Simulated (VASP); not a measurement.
# Cs2TcF6 (P-3m1) in VASP: single point with PBEsol+U

Aim: the single point of Cs2TcF6 with PBEsol+U.

All numbers are computed with VASP 6.6.1; they aren't measurements. Logs are shortened: lines on timing, memory, paths and dates and some standing lists are left out, and cuts for length are marked.

## 1. The cell of the first run

It takes space group P-3m1 (No. 164, trigonal). The conventional cell has a = 6.240 Å, b = 6.240 Å, c = 4.980 Å, α = 90.00°, β = 90.00°, γ = 120.00°. Cs (site symmetry 3m) has 12 F at 3.12 to 3.26 Å and 3 Tc at 3.90 Å and 3 Cs at 4.10 Å within 4.2 Å. Tc (site symmetry -3m) has 6 F at 1.94 Å within 2.6 Å. Within 2.8 Å of F (site symmetry m) lie 1 Tc at 1.94 Å and 4 F at 2.68 to 2.79 Å.

## 2. Single point, PBEsol+U, collinear spin

INCAR

```
SYSTEM = Cs2TcF6
PREC     = Accurate       ! precision mode
ENCUT    = 520            ! plane-wave cutoff, eV
EDIFF    = 1E-7           ! SCF threshold, eV
ISMEAR   = 0              ! smearing method
SIGMA    = 0.05           ! smearing width, eV
LREAL    = .False.        ! projectors in reciprocal space
LASPH    = .True.         ! aspherical terms in the spheres
NELM     = 150            ! most SCF steps
ALGO     = Normal         ! electronic algorithm
ISIF     = 2              ! what is computed and relaxed
LWAVE    = .False.        ! write WAVECAR
LCHARG   = .True.         ! write CHGCAR
ISPIN    = 2              ! spin polarisation
MAGMOM   = 0 0 3 0 0 0 0 0 0 ! initial moments
LORBIT   = 11             ! projections on sites
LMAXMIX  = 4              ! l up to which the mixer works
LDAU     = .True.         ! DFT+U
LDAUTYPE = 2            
LDAUL    = -1 2 -1        ! shell
LDAUU    = 0 7 0          ! U, eV
LDAUJ    = 0 0 0        
LDAUPRINT= 1            
GGA      = PS             ! functional
LELF     = .True.         ! ELF
LVHAR    = .True.       
NBANDS   = 50             ! bands
```

KPOINTS

```
Automatic mesh
0
Gamma
  4 4 4
  0 0 0
```

POSCAR

```
Cs2TcF6
1.0
    6.2400010200      0.0000000000      0.0000000000
   -3.1200005100      5.4039994000      0.0000000000
    0.0000000000      0.0000000000      4.9800003000
Cs Tc F
2 1 6
Direct
    0.3333333333      0.6666666667      0.3025000000
    0.6666666667      0.3333333333      0.6975000000
    0.0000000000      0.0000000000      0.0000000000
    0.2980000000      0.1490000000      0.2155000000
    0.8510000000      0.1490000000      0.2155000000
    0.8510000000      0.7020000000      0.2155000000
    0.1490000000      0.2980000000      0.7845000000
    0.1490000000      0.8510000000      0.7845000000
    0.7020000000      0.8510000000      0.7845000000
```

Potentials or basis: VASP PAW PBE potentials, release 64 (Cs_sv, Tc_pv, F).

Launch:

```console
> cat potpaw_PBE.64/Cs_sv/POTCAR potpaw_PBE.64/Tc_pv/POTCAR potpaw_PBE.64/F/POTCAR > POTCAR
> mpirun -np 1 vasp_std > vasp.out
```

OUTCAR:

```text
SYSTEM = Cs2TcF6
   PREC = Accurate
   ENCUT = 520
   EDIFF = 1E-7
   ISMEAR = 0
   LREAL = .False.
   LASPH = .True.
   NELM = 150
   ISIF = 2
   ISPIN = 2
   LORBIT = 11
   GGA = PS

 ion  position               nearest neighbor table
   1  0.333  0.667  0.303-
   2  0.667  0.333  0.697-
   3  0.000  0.000  0.000-   6 1.94   7 1.94   4 1.94   5 1.94   8 1.94   9 1.94
   4  0.298  0.149  0.215-   3 1.94
   5  0.851  0.149  0.215-   3 1.94
   6  0.851  0.702  0.215-   3 1.94
   7  0.149  0.298  0.785-   3 1.94
   8  0.149  0.851  0.785-   3 1.94
   9  0.702  0.851  0.785-   3 1.94

  LATTYP: Found a hexagonal cell.
 ALAT       =     6.2400010200
 C/A-ratio  =     0.7980768407

  Lattice vectors:

 A1 = (   6.2400010200,   0.0000000000,   0.0000000000)
 A2 = (  -3.1200005100,   5.4039994000,   0.0000000000)
 A3 = (   0.0000000000,   0.0000000000,   4.9800003000)

Analysis of symmetry for initial positions (statically):
=====================================================================
 Subroutine PRICEL returns:
 Original cell was already a primitive cell.

 Routine SETGRP: Setting up the symmetry group for a
 hexagonal supercell.

 Subroutine GETGRP returns: Found 12 space group operations
 (whereof 12 operations were pure point group operations)
 out of a pool of 24 trial point group operations.

The static configuration has the point symmetry D_3d.

Analysis of symmetry for dynamics (positions and initial velocities):
=====================================================================
 Subroutine PRICEL returns:
 Original cell was already a primitive cell.

 Routine SETGRP: Setting up the symmetry group for a
 hexagonal supercell.

 Subroutine GETGRP returns: Found 12 space group operations
 (whereof 12 operations were pure point group operations)
 out of a pool of 24 trial point group operations.

The dynamic configuration has the point symmetry D_3d.

Analysis of structural, dynamic, and magnetic symmetry:
=====================================================================
 Subroutine PRICEL returns:
 Original cell was already a primitive cell.

 Routine SETGRP: Setting up the symmetry group for a
 hexagonal supercell.

 Subroutine GETGRP returns: Found 12 space group operations
 (whereof 12 operations were pure point group operations)
 out of a pool of 24 trial point group operations.

The overall configuration has the point symmetry D_3d.

 Subroutine INISYM returns: Found 12 space group operations
 (whereof 12 operations are pure point group operations),
 and found     1 'primitive' translations

----------------------------------------------------------------------------------------

                                     Primitive cell

  volume of cell :     167.9304

  direct lattice vectors                    reciprocal lattice vectors
     6.240001020  0.000000000  0.000000000     0.160256384  0.092524067  0.000000000
    -3.120000510  5.403999400  0.000000000     0.000000000  0.185048133  0.000000000
     0.000000000  0.000000000  4.980000300     0.000000000  0.000000000  0.200803201

  length of vectors
     6.240001020  6.240001017  4.980000300     0.185048133  0.185048133  0.200803201

  position of ions in fractional coordinates (direct lattice)
     0.333333333  0.666666667  0.302500000
     0.666666667  0.333333333  0.697500000
     0.000000000  0.000000000  0.000000000
     0.298000000  0.149000000  0.215500000
     0.851000000  0.149000000  0.215500000
     0.851000000  0.702000000  0.215500000
     0.149000000  0.298000000  0.784500000
     0.149000000  0.851000000  0.784500000
     0.702000000  0.851000000  0.784500000
[... 102 lines left out ...]
   LHFCALC =     F    Hartree Fock is set to
   AEXX    =    0.0000 exact exchange contribution
   IVDW    =     0    specifies the selected vdW correction
   LEPSILON=     F    determine dielectric tensor
   LRPA    =     F    only Hartree local field effects (RPA)
 spin polarized calculation
 Gauss-broadening in eV      SIGMA  =   0.05
  energy-cutoff  :      520.00
  volume of cell :      167.93
 maximum number of plane-waves:      4554
 NGX is ok and might be reduce to    48
   NGX = 23   NGY = 23   NGZ = 19

atom =   3  type =  2  l = 2

 onsite density matrix

spin component  1

  0.7742  0.0000 -0.0000 -0.2787  0.0000
  0.0000  0.6125  0.0000 -0.0000 -0.2787
 -0.0000  0.0000  0.9825  0.0000 -0.0000
 -0.2787 -0.0000  0.0000  0.6125  0.0000
  0.0000 -0.2787 -0.0000  0.0000  0.7742

spin component  2

  0.1878 -0.0000  0.0000  0.1096  0.0000
 -0.0000  0.2486 -0.0000  0.0000  0.1096
  0.0000 -0.0000  0.0998 -0.0000 -0.0000
  0.1096  0.0000 -0.0000  0.2486  0.0000
  0.0000  0.1096 -0.0000  0.0000  0.1878

 occupancies and eigenvectors

  o =  0.0998  v =  0.0000  0.0000  0.0000  0.0000  0.0000  0.0000 -0.0000  1.0000 -0.0000  0.0000      0.0000  0.0000  0.0000  0.0000  0.0000  0.0000  0.0000  0.0000  0.0000  0.0000
  o =  0.1045  v =  0.0000  0.0000  0.0000  0.0000  0.0000  0.0000 -0.6054 -0.0000  0.0000  0.7959      0.0000  0.0000  0.0000  0.0000  0.0000  0.0000  0.0000  0.0000  0.0000  0.0000
  o =  0.1045  v =  0.0000  0.0000  0.0000  0.0000  0.0000 -0.7959  0.0000  0.0000  0.6054  0.0000      0.0000  0.0000  0.0000  0.0000  0.0000  0.0000  0.0000  0.0000  0.0000  0.0000
  o =  0.3319  v =  0.0000  0.0000  0.0000  0.0000  0.0000  0.0000 -0.7959  0.0000 -0.0000 -0.6054      0.0000  0.0000  0.0000  0.0000  0.0000  0.0000  0.0000  0.0000  0.0000  0.0000
  o =  0.3319  v =  0.0000  0.0000  0.0000  0.0000  0.0000  0.6054  0.0000  0.0000  0.7959  0.0000      0.0000  0.0000  0.0000  0.0000  0.0000  0.0000  0.0000  0.0000  0.0000  0.0000
  o =  0.4031  v =  0.0000  0.7995  0.0000 -0.0000  0.6006  0.0000  0.0000  0.0000  0.0000  0.0000      0.0000  0.0000  0.0000  0.0000  0.0000  0.0000  0.0000  0.0000  0.0000  0.0000
  o =  0.4031  v = -0.6006  0.0000 -0.0000 -0.7995  0.0000  0.0000  0.0000  0.0000  0.0000  0.0000      0.0000  0.0000  0.0000  0.0000  0.0000  0.0000  0.0000  0.0000  0.0000  0.0000
  o =  0.9825  v =  0.0000  0.0000 -1.0000  0.0000 -0.0000  0.0000  0.0000  0.0000  0.0000  0.0000      0.0000  0.0000  0.0000  0.0000  0.0000  0.0000  0.0000  0.0000  0.0000  0.0000
  o =  0.9836  v =  0.0000 -0.6006 -0.0000  0.0000  0.7995  0.0000  0.0000  0.0000  0.0000  0.0000      0.0000  0.0000  0.0000  0.0000  0.0000  0.0000  0.0000  0.0000  0.0000  0.0000
  o =  0.9836  v = -0.7995  0.0000  0.0000  0.6006  0.0000  0.0000  0.0000  0.0000  0.0000  0.0000      0.0000  0.0000  0.0000  0.0000  0.0000  0.0000  0.0000  0.0000  0.0000  0.0000

 number of electron      73.0000028 magnetization       3.0000000

 Free energy of the ion-electron system (eV)
  ---------------------------------------------------
  ext. energy  EPLUGINS =         0.00000000
  ---------------------------------------------------
  free energy    TOTEN  =       -43.20672705 eV

  energy without entropy =      -43.20672705  energy(sigma->0) =      -43.20672705

 E-fermi :  -0.6894     XC(G=0):  -9.2275

 val. band max:       -0.9346267695   @ k =   0.5000   0.0000   0.5000
 cond. band min:       4.4610576290   @ k =   0.5000   0.0000   0.0000
 fundamental gap:      5.3956843986
 Fermi energy:        -0.6894418023

 spin component 1

 k-point     1 :       0.0000    0.0000    0.0000
  band No.  band energies     occupation
      1     -40.4881      1.00000
      2     -40.4881      1.00000
      3     -40.4506      1.00000
      4     -21.9876      1.00000
      5     -21.6133      1.00000
      6     -21.6133      1.00000
[... 652 lines left out ...]
     47       9.0226      0.00000
     48       9.6555      0.00000
 Fermi energy:        -0.6894418023

 spin component 2

 k-point     1 :       0.0000    0.0000    0.0000
  band No.  band energies     occupation
      1     -38.4495      1.00000
      2     -38.4495      1.00000
      3     -38.3582      1.00000
      4     -21.9090      1.00000
      5     -21.5067      1.00000
      6     -21.5067      1.00000
[... 652 lines left out ...]
     47       9.0824      0.00000
     48       9.7756      0.00000
 [bands above 48 left out]

------------------------ aborting loop because EDIFF is reached ----------------------------------------

  FORCE on cell =-STRESS in cart. coord.  units (eV):
  Direction    XX          YY          ZZ          XY          YZ          ZX
  --------------------------------------------------------------------------------------
  -------------------------------------------------------------------------------------
  Total        2.0490916      2.0490916      1.8249587      0.0000000      0.0000000      0.0000000
  in kB       19.5498143     19.5498142     17.4114246      0.0000000      0.0000000      0.0000000
  external PRESSURE =      18.8370177 kB  Pullay stress =       0.0000000 kB

 VOLUME and BASIS-vectors are now :
 -----------------------------------------------------------------------------
  energy-cutoff  :      520.00
  volume of cell :      167.93
      direct lattice vectors                 reciprocal lattice vectors
     6.240001020  0.000000000  0.000000000     0.160256384  0.092524067  0.000000000
    -3.120000510  5.403999400  0.000000000     0.000000000  0.185048133  0.000000000
     0.000000000  0.000000000  4.980000300     0.000000000  0.000000000  0.200803201

 POSITION                                       TOTAL-FORCE (eV/Angst)
 -----------------------------------------------------------------------------------
     -0.00000      3.60267      1.50645         0.000000      0.000000     -0.021259
      3.12000      1.80133      3.47355         0.000000      0.000000      0.021259
      0.00000      0.00000      0.00000         0.000000      0.000000      0.000000
      1.39464      0.80520      1.07319         0.427856      0.247023      0.301208
      4.84536      0.80520      1.07319        -0.427856      0.247023      0.301208
      3.12000      3.79361      1.07319         0.000000     -0.494045      0.301208
      0.00000      1.61039      3.90681         0.000000      0.494045     -0.301208
     -1.72536      4.59880      3.90681         0.427856     -0.247023     -0.301208
      1.72536      4.59880      3.90681        -0.427856     -0.247023     -0.301208
 -----------------------------------------------------------------------------------
    total drift:                               -0.000000      0.000000     -0.000000

  FREE ENERGIE OF THE ION-ELECTRON SYSTEM (eV)
  ---------------------------------------------------
  free  energy   TOTEN  =       -43.2067270521 eV

  energy  without entropy=      -43.2067270521  energy(sigma->0) =      -43.20672705

 total charge

# of ion       s       p       d       tot
------------------------------------------
    1        1.842   4.709   0.023   6.575
    2        1.842   4.709   0.023   6.575
    3        0.394   6.610   4.676  11.681
    4        1.737   4.347   0.000   6.084
    5        1.737   4.347   0.000   6.084
    6        1.737   4.347   0.000   6.084
    7        1.737   4.347   0.000   6.084
    8        1.737   4.347   0.000   6.084
    9        1.737   4.347   0.000   6.084
--------------------------------------------------
tot         14.501  42.108   4.722  61.331

 magnetization (x)

# of ion       s       p       d       tot
------------------------------------------
    1        0.000  -0.001   0.000  -0.000
    2        0.000  -0.001   0.000  -0.000
    3        0.016   0.028   2.771   2.815
    4        0.000   0.029   0.000   0.029
    5        0.000   0.029   0.000   0.029
    6        0.000   0.029   0.000   0.029
    7        0.000   0.029   0.000   0.029
    8        0.000   0.029   0.000   0.029
    9        0.000   0.029   0.000   0.029
--------------------------------------------------
tot          0.017   0.200   2.771   2.988
```

Run time: 3.4 min. Hardware: 1 thread of Intel Xeon Platinum 8375C at 2.90GHz (Ice Lake), shared host; peak memory 0.45 GiB.

Results:

```yaml
Free_energy: -43.2067 eV
Pressure: 1.9 GPa
Largest_force: 0.579 eV/Å
Band_gap_on_the_k_mesh: 5.40 eV (least direct gap 5.42 eV)
Net_moment: 3.00 μB per cell
Site_moments: Cs -0.00; Tc +2.81; F +0.03 μB
Valence_electrons_inside_the_program's_atomic_spheres: Cs 6.58; Tc 11.68; F 6.08
```

Forces in eV/Å, atoms in the order of the input:
```
Cs   0.000  0.000 -0.021
Cs   0.000  0.000  0.021
Tc   0.000  0.000  0.000
F    0.428  0.247  0.301
F   -0.428  0.247  0.301
F    0.000 -0.494  0.301
F    0.000  0.494 -0.301
F    0.428 -0.247 -0.301
F   -0.428 -0.247 -0.301
```

Eigenvalues of the final occupation matrices:
| site | spin | trace | eigenvalues |
| --- | --- | --- | --- |
| site 3 d | 1 | 3.76 | 0.40 0.40 0.98 0.98 0.98 |
| site 3 d | 2 | 0.97 | 0.10 0.10 0.10 0.33 0.33 |

Caveat: the PAW data sets were made with another functional, which shifts forces and pressure a little; spin-orbit coupling is left out, which moves the levels of the heavy elements.
